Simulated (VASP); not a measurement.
# SrMn2As2: the relaxed cell at several levels, part 3 of 7

Aim: relax SrMn2As2 with several functionals and dispersion schemes, and compare the cells. The start is a computed cell from the Materials Project.

VASP 6.6.1, plane waves and PAW; the level of theory is named at each step.

So far. Step 3 (Magnetic order: antiferromagnetic within the cell): The energy lies -68.5 meV an atom from the first pattern. The run ends antiferromagnetic with a largest moment of 3.15 μB, and the mesh shows no gap. Step 4 (Magnetic order: antiferromagnetic, q = (0, 0, 1/2)): The energy lies -6.5 meV an atom from the first pattern. The run ends antiferromagnetic with a largest moment of 2.53 μB, and the mesh shows no gap.

### Step 5. Magnetic order: antiferromagnetic, q = (1/2, 1/2, 1/2)

Level of this step: LDA, spin-polarised from an antiferromagnetic start; plane waves and PAW (Sr_sv, Mn_pv, As) (VASP).

Next, a pattern with opposite moments, which needs a doubled cell; q is given in the reciprocal vectors of the primitive cell.

Input file INCAR:

```
SYSTEM = SrMn2As2
PREC = Accurate
ENCUT = 400
EDIFF = 1E-06
NELM = 100
ISMEAR = -1
SIGMA = 0.05
LREAL = .FALSE.
ALGO = Normal
GGA = CA
NBANDS = 62
ISPIN = 2
MAGMOM = 0 0 4 -4 4 -4 0 0 0 0
LASPH = .TRUE.
LMAXMIX = 4
LORBIT = 11
LWAVE = .FALSE.
LCHARG = .FALSE.
KPAR = 8
ISIF = 2
```

Input file POSCAR:

```
SrMn2As2
1.0
    8.1526199762      0.0000000000      0.0000000000
    2.0381549940      3.5301880034      0.0000000000
    4.0763099881      0.0000000000      7.3514670000
Sr Mn As
2 4 4
Direct
    0.0000000000      0.0000000000      0.0000000000
    0.5000000000      0.0000000000      0.0000000000
    0.9728251700      0.3333333300      0.3876830000
    0.4728251700      0.3333333300      0.3876830000
    0.5271748300      0.6666666700      0.6123170000
    0.0271748300      0.6666666700      0.6123170000
    0.8076881700      0.3333333300      0.7179570000
    0.3076881700      0.3333333300      0.7179570000
    0.6923118300      0.6666666700      0.2820430000
    0.1923118300      0.6666666700      0.2820430000
```

Input file KPOINTS:

```
Automatic mesh
0
Gamma
6 6 6
0 0 0
```

Potentials, in the order of the species: Sr_sv, Mn_pv and As (PBE family, release 64).

On the command line:

```sh
$ mpirun -np 8 vasp_std
```

Output:

```text
[... set-up lines as in an earlier step ...]
 entering main loop
       N       E                     dE             d eps       ncg     rms          rms(c)
DAV:   1     0.848086891788E+03    0.84809E+03   -0.41459E+04 19152   0.126E+03
DAV:   2     0.209982263622E+01   -0.84599E+03   -0.81002E+03 17766   0.384E+02
DAV:   3    -0.740403292814E+02   -0.76140E+02   -0.73616E+02 23384   0.116E+02
DAV:   4    -0.771487103632E+02   -0.31084E+01   -0.30774E+01 22240   0.197E+01
DAV:   5    -0.772980020746E+02   -0.14929E+00   -0.14910E+00 27132   0.402E+00    0.431E+01
DAV:   6    -0.870744556867E+02   -0.97765E+01   -0.14322E+02 20358   0.678E+01    0.519E+01
DAV:   7    -0.695047686658E+02    0.17570E+02   -0.11353E+02 19942   0.635E+01    0.188E+01
DAV:   8    -0.697792809760E+02   -0.27451E+00   -0.11558E+01 19684   0.106E+01    0.126E+01
DAV:   9    -0.692940705447E+02    0.48521E+00   -0.15134E+00 20776   0.590E+00    0.648E+00
DAV:  10    -0.693886075039E+02   -0.94537E-01   -0.10831E+00 24676   0.375E+00    0.288E+00
DAV:  11    -0.694269366058E+02   -0.38329E-01   -0.16425E-01 21258   0.163E+00    0.167E+00
DAV:  12    -0.694288443482E+02   -0.19077E-02   -0.30961E-02 22232   0.725E-01    0.641E-01
DAV:  13    -0.694276559607E+02    0.11884E-02   -0.86356E-03 21142   0.357E-01    0.401E-01
DAV:  14    -0.694278120307E+02   -0.15607E-03   -0.34817E-03 21568   0.303E-01    0.157E-01
DAV:  15    -0.694278657042E+02   -0.53673E-04   -0.52583E-04 19604   0.109E-01    0.881E-02
DAV:  16    -0.694278534142E+02    0.12290E-04   -0.51832E-04 22312   0.138E-01    0.514E-02
DAV:  17    -0.694278800452E+02   -0.26631E-04   -0.87131E-05 19912   0.453E-02    0.272E-02
DAV:  18    -0.694278803393E+02   -0.29402E-06   -0.76938E-06 20096   0.166E-02
   1 F= -.69427880E+02 E0= -.69402719E+02  d E =-.503227E-01  mag=    -0.0000
```

Wall time 4.9 min (8 MPI ranks of AMD EPYC 7R43, shared host); peak memory 6.6 GiB.

Parts of OUTCAR (step 5):

```text
   k-points           NKPTS =     68   k-points in BZ     NKDIM =     68   number of bands    NBANDS=     62

   ENCUT  =  400.0 eV  29.40 Ry    5.42 a.u.  13.29  6.65 13.71*2*pi/ulx,y,z

   NELECT =      92.0000    total number of electrons

 E-fermi :   4.6527

 spin component 1
 k-point     1 :       0.0000    0.0000    0.0000
  band No.  band energies     occupation
    ...
     42       4.0394      1.00000
     43       4.0989      0.99998
     44       4.3289      0.99846
     45       4.5176      0.93716
     46       4.5699      0.83952
     47       4.7341      0.16392
     48       5.2587      0.00001
     49       5.3609      0.00000
     50       5.9653      0.00000
     51       6.1521      0.00000
    ...

 k-point     2 :       0.1667   -0.0000    0.0000
  band No.  band energies     occupation
    ...
     42       3.8053      1.00000
     43       4.1594      0.99995
     44       4.2900      0.99929
     45       4.5314      0.91880
     46       4.6079      0.71001
     47       4.7677      0.09110
     48       5.2493      0.00001
     49       5.2719      0.00000
     50       5.9327      0.00000
     51       6.0023      0.00000
    ...

  Total       -5.0492837     -5.1513446     -6.4557988     -0.0883874      0.1610756     -0.2789909
  in kB      -38.2358991    -39.0087595    -48.8867902     -0.6693168      1.2197511     -2.1126698
  external PRESSURE =     -42.0438162 kB  Pullay stress =       0.0000000 kB

 POSITION                                       TOTAL-FORCE (eV/Angst)
 -----------------------------------------------------------------------------------
      0.00000      0.00000      0.00000        -0.000000      0.000000      0.000000
      4.07631      0.00000      0.00000        -0.000000      0.000000      0.000000
     10.19077      1.17673      2.85004         0.187234     -0.108100      0.016352
      6.11447      1.17673      2.85004         0.187234     -0.108100      0.016352
      8.15262      2.35346      4.50143        -0.187234      0.108100     -0.016352
      4.07631      2.35346      4.50143        -0.187234      0.108100     -0.016352
     10.19077      1.17673      5.27804         0.093015     -0.053702     -0.070432
      6.11447      1.17673      5.27804         0.093015     -0.053702     -0.070432
      8.15262      2.35346      2.07343        -0.093015      0.053702      0.070432
      4.07631      2.35346      2.07343        -0.093015      0.053702      0.070432
 -----------------------------------------------------------------------------------
    total drift:                                0.000000      0.000000     -0.000000

  FREE ENERGIE OF THE ION-ELECTRON SYSTEM (eV)
  ---------------------------------------------------
  free  energy   TOTEN  =       -69.4278803393 eV

  energy  without entropy=      -69.3775576532  energy(sigma->0) =      -69.40271900

 magnetization (x)
# of ion       s       p       d       tot
------------------------------------------
    1        0.000   0.000   0.000   0.000
    2        0.000   0.000   0.000   0.000
    3        0.018   0.032   3.131   3.182
    4       -0.018  -0.032  -3.131  -3.182
    5        0.018   0.032   3.131   3.182
    6       -0.018  -0.032  -3.131  -3.182
    7       -0.000   0.009  -0.000   0.008
    8        0.000  -0.009   0.000  -0.008
    9       -0.000   0.009  -0.000   0.008
   10        0.000  -0.009   0.000  -0.008
--------------------------------------------------
tot          0.000   0.000   0.000   0.000

[... 15 further parts left out ...]
```

At this level the cell is under a tension of 4.2 GPa, so at these settings it is away from equilibrium.

This step gave:

* irreducible k-points: 68
* symmetry operations: 4
* free energy (TOTEN): -69.4279 eV
* energy at zero smearing: -69.4027 eV
* Fermi energy: 4.653 eV
* pressure: -4.204 GPa

Spin moment in the PAW sphere by atom:

```csv
atom,spin moment in the PAW sphere (μB)
Sr1,0.00
Sr2,0.00
Mn3,3.18
Mn4,-3.18
Mn5,3.18
Mn6,-3.18
As7,0.01
As8,-0.01
As9,0.01
As10,-0.01
```

Force by atom:

```csv
atom,x (eV/Å),y (eV/Å),z (eV/Å),size
Sr1,0.000,0.000,0.000,0.000
Sr2,0.000,0.000,0.000,0.000
Mn3,0.187,-0.108,0.016,0.217
Mn4,0.187,-0.108,0.016,0.217
Mn5,-0.187,0.108,-0.016,0.217
Mn6,-0.187,0.108,-0.016,0.217
As7,0.093,-0.054,-0.070,0.128
As8,0.093,-0.054,-0.070,0.128
As9,-0.093,0.054,0.070,0.128
As10,-0.093,0.054,0.070,0.128
```

The energy lies -35.7 meV an atom from the first pattern. The run ends antiferromagnetic with a largest moment of 3.18 μB, and the mesh shows no gap.

### Step 6. Magnetic order: antiferromagnetic, q = (1/2, 1/2, 0)

Next, a pattern with opposite moments, which needs a doubled cell; q is given in the reciprocal vectors of the primitive cell.

INCAR is that of step 5.

Input file POSCAR:

```
SrMn2As2
1.0
    8.1526199762      0.0000000000      0.0000000000
    2.0381549940      3.5301880034      0.0000000000
    0.0000000000      0.0000000000      7.3514670000
Sr Mn As
2 4 4
Direct
    0.0000000000      0.0000000000      0.0000000000
    0.5000000000      0.0000000000      0.0000000000
    0.1666666700      0.3333333300      0.3876830000
    0.6666666700      0.3333333300      0.3876830000
    0.8333333300      0.6666666700      0.6123170000
    0.3333333300      0.6666666700      0.6123170000
    0.1666666700      0.3333333300      0.7179570000
    0.6666666700      0.3333333300      0.7179570000
    0.8333333300      0.6666666700      0.2820430000
    0.3333333300      0.6666666700      0.2820430000
```

Input file KPOINTS:

```
Automatic mesh
0
Gamma
6 6 3
0 0 0
```

On the command line:

```sh
$ mpirun -np 8 vasp_std
```

Output:

```text
[... set-up lines as in an earlier step ...]
 entering main loop
       N       E                     dE             d eps       ncg     rms          rms(c)
DAV:   1     0.844389141213E+03    0.84439E+03   -0.41562E+04 11232   0.126E+03
DAV:   2     0.208597196070E+01   -0.84230E+03   -0.80628E+03 10302   0.383E+02
DAV:   3    -0.740532240599E+02   -0.76139E+02   -0.73661E+02 13904   0.116E+02
DAV:   4    -0.771462651626E+02   -0.30930E+01   -0.30611E+01 13008   0.194E+01
DAV:   5    -0.772946389227E+02   -0.14837E+00   -0.14819E+00 16090   0.398E+00    0.431E+01
DAV:   6    -0.874221648621E+02   -0.10128E+02   -0.14379E+02 12142   0.681E+01    0.524E+01
DAV:   7    -0.694771941077E+02    0.17945E+02   -0.11603E+02 11858   0.638E+01    0.191E+01
DAV:   8    -0.697733627746E+02   -0.29617E+00   -0.11622E+01 11608   0.106E+01    0.125E+01
DAV:   9    -0.692716854781E+02    0.50168E+00   -0.16021E+00 12280   0.613E+00    0.628E+00
DAV:  10    -0.693525350896E+02   -0.80850E-01   -0.89305E-01 14472   0.361E+00    0.283E+00
DAV:  11    -0.693919373595E+02   -0.39402E-01   -0.14127E-01 12722   0.140E+00    0.177E+00
DAV:  12    -0.694001864620E+02   -0.82491E-02   -0.36980E-02 12590   0.852E-01    0.849E-01
DAV:  13    -0.693995930961E+02    0.59337E-03   -0.14605E-02 12318   0.489E-01    0.410E-01
DAV:  14    -0.694002257650E+02   -0.63267E-03   -0.25240E-03 11664   0.226E-01    0.144E-01
DAV:  15    -0.694002052538E+02    0.20511E-04   -0.44146E-04 12830   0.892E-02    0.786E-02
DAV:  16    -0.694002058782E+02   -0.62438E-06   -0.22372E-04 12706   0.958E-02    0.340E-02
DAV:  17    -0.694002123941E+02   -0.65159E-05   -0.56269E-05 10730   0.270E-02    0.289E-02
DAV:  18    -0.694002123607E+02    0.33386E-07   -0.26669E-05 12256   0.351E-02    0.889E-03
DAV:  19    -0.694002132153E+02   -0.85466E-06   -0.48279E-06  8974   0.865E-03
   1 F= -.69400213E+02 E0= -.69371416E+02  d E =-.575939E-01  mag=    -0.0000
```

It took 2.5 min on 8 MPI ranks; peak memory 4.4 GiB; 20 min of CPU time.

Parts of OUTCAR (step 6):

```text
   k-points           NKPTS =     40   k-points in BZ     NKDIM =     40   number of bands    NBANDS=     62

   ENCUT  =  400.0 eV  29.40 Ry    5.42 a.u.  13.29  6.65 11.99*2*pi/ulx,y,z

   NELECT =      92.0000    total number of electrons

 E-fermi :   4.6130

 spin component 1
 k-point     1 :       0.0000    0.0000    0.0000
  band No.  band energies     occupation
    ...
     41       3.5486      1.00000
     42       3.5570      1.00000
     43       4.0909      0.99997
     44       4.3726      0.99190
     45       4.4010      0.98580
     46       4.6521      0.31384
     47       4.6911      0.17340
     48       5.0034      0.00041
     49       5.3154      0.00000
     50       5.9539      0.00000
    ...

 k-point     2 :       0.1667   -0.0000    0.0000
  band No.  band energies     occupation
    ...
     41       3.4407      1.00000
     42       3.6510      1.00000
     43       4.0867      0.99997
     44       4.2259      0.99957
     45       4.5688      0.70744
     46       4.6265      0.43291
     47       4.7586      0.05155
     48       5.0494      0.00016
     49       5.3099      0.00000
     50       5.8468      0.00000
    ...

  Total       -5.2069337     -5.3493974     -6.0394837     -0.1233772      0.1812505     -0.3139347
  in kB      -39.4297102    -40.5085220    -45.7342275     -0.9342784      1.3725263     -2.3772830
  external PRESSURE =     -41.8908199 kB  Pullay stress =       0.0000000 kB

 POSITION                                       TOTAL-FORCE (eV/Angst)
 -----------------------------------------------------------------------------------
      0.00000      0.00000      0.00000        -0.000000      0.000000     -0.000000
      4.07631      0.00000      0.00000        -0.000000      0.000000     -0.000000
      2.03816      1.17673      2.85004         0.186732     -0.107810      0.035435
      6.11447      1.17673      2.85004         0.186732     -0.107810      0.035435
      8.15262      2.35346      4.50143        -0.186732      0.107810     -0.035435
      4.07631      2.35346      4.50143        -0.186732      0.107810     -0.035435
      2.03816      1.17673      5.27804         0.084928     -0.049033     -0.051081
      6.11447      1.17673      5.27804         0.084928     -0.049033     -0.051081
      8.15262      2.35346      2.07343        -0.084928      0.049033      0.051081
      4.07631      2.35346      2.07343        -0.084928      0.049033      0.051081
 -----------------------------------------------------------------------------------
    total drift:                                0.000000      0.000000      0.000000

  FREE ENERGIE OF THE ION-ELECTRON SYSTEM (eV)
  ---------------------------------------------------
  free  energy   TOTEN  =       -69.4002132153 eV

  energy  without entropy=      -69.3426193576  energy(sigma->0) =      -69.37141629

 magnetization (x)
# of ion       s       p       d       tot
------------------------------------------
    1       -0.001  -0.002   0.001  -0.001
    2        0.001   0.002  -0.001   0.001
    3        0.018   0.032   3.123   3.173
    4       -0.018  -0.032  -3.123  -3.173
    5        0.018   0.032   3.123   3.173
    6       -0.018  -0.032  -3.123  -3.173
    7       -0.001   0.010  -0.001   0.009
    8        0.001  -0.010   0.001  -0.009
    9       -0.001   0.010  -0.001   0.009
   10        0.001  -0.010   0.001  -0.009
--------------------------------------------------
tot          0.000   0.000   0.000   0.000

[... 1 part as in an earlier step ...]

[... 14 further parts left out ...]
```

This step gave:

```yaml
scf_cycles: 19
irreducible_k_points: 40
free_energy_toten: -69.4002 eV
energy_at_zero_smearing: -69.3714 eV
fermi_energy: 4.613 eV
pressure: -4.189 GPa
```

Force by atom:

```csv
atom,x (eV/Å),y (eV/Å),z (eV/Å),size
Sr1,0.000,0.000,0.000,0.000
Sr2,0.000,0.000,0.000,0.000
Mn3,0.187,-0.108,0.035,0.219
Mn4,0.187,-0.108,0.035,0.219
Mn5,-0.187,0.108,-0.035,0.219
Mn6,-0.187,0.108,-0.035,0.219
As7,0.085,-0.049,-0.051,0.111
As8,0.085,-0.049,-0.051,0.111
As9,-0.085,0.049,0.051,0.111
As10,-0.085,0.049,0.051,0.111
```

The energy lies -32.6 meV an atom from the first pattern. The run ends antiferromagnetic with a largest moment of 3.17 μB, and the mesh shows no gap.

### Step 7. The orders side by side

This step: collinear orders at LDA; plane waves and PAW (VASP 6.6.1).

Derived from the runs above.

Patterns, by row:

```csv
start,atoms,energy less that of the first (meV/atom),largest site moment (μB),end state
ferromagnetic,5,0,2.48,ferromagnetic
antiferromagnetic within the cell,5,-68.5,3.15,antiferromagnetic
"antiferromagnetic, q = (0, 0, 1/2)",10,-6.5,2.53,antiferromagnetic
"antiferromagnetic, q = (1/2, 1/2, 1/2)",10,-35.7,3.18,antiferromagnetic
"antiferromagnetic, q = (1/2, 1/2, 0)",10,-32.6,3.17,antiferromagnetic
```

The session goes on in the lowest magnetic state found: antiferromagnetic. The next one lies 32.8 meV an atom higher.

(Part 3 of 7 ends here.)

[Lines on the potential files, build, host, timing and source positions are cut from VASP's logs without a mark.]

[Logs are printed without paths, hosts, clocks, repeated set-up lines and the standing remarks that a program may print on its own settings, such as how far it seeks lower states.]

[Hosts, paths, dates, database ids (printed as entryN), source tags and the programs' standing remarks are cut or masked in the printed files.]

[A measured line is paired with the nearest computed mode of its activity, which favours agreement.]

[In band tables of VASP the shares of atoms and orbitals are scaled to a sum of 1 inside the atoms' spheres.]
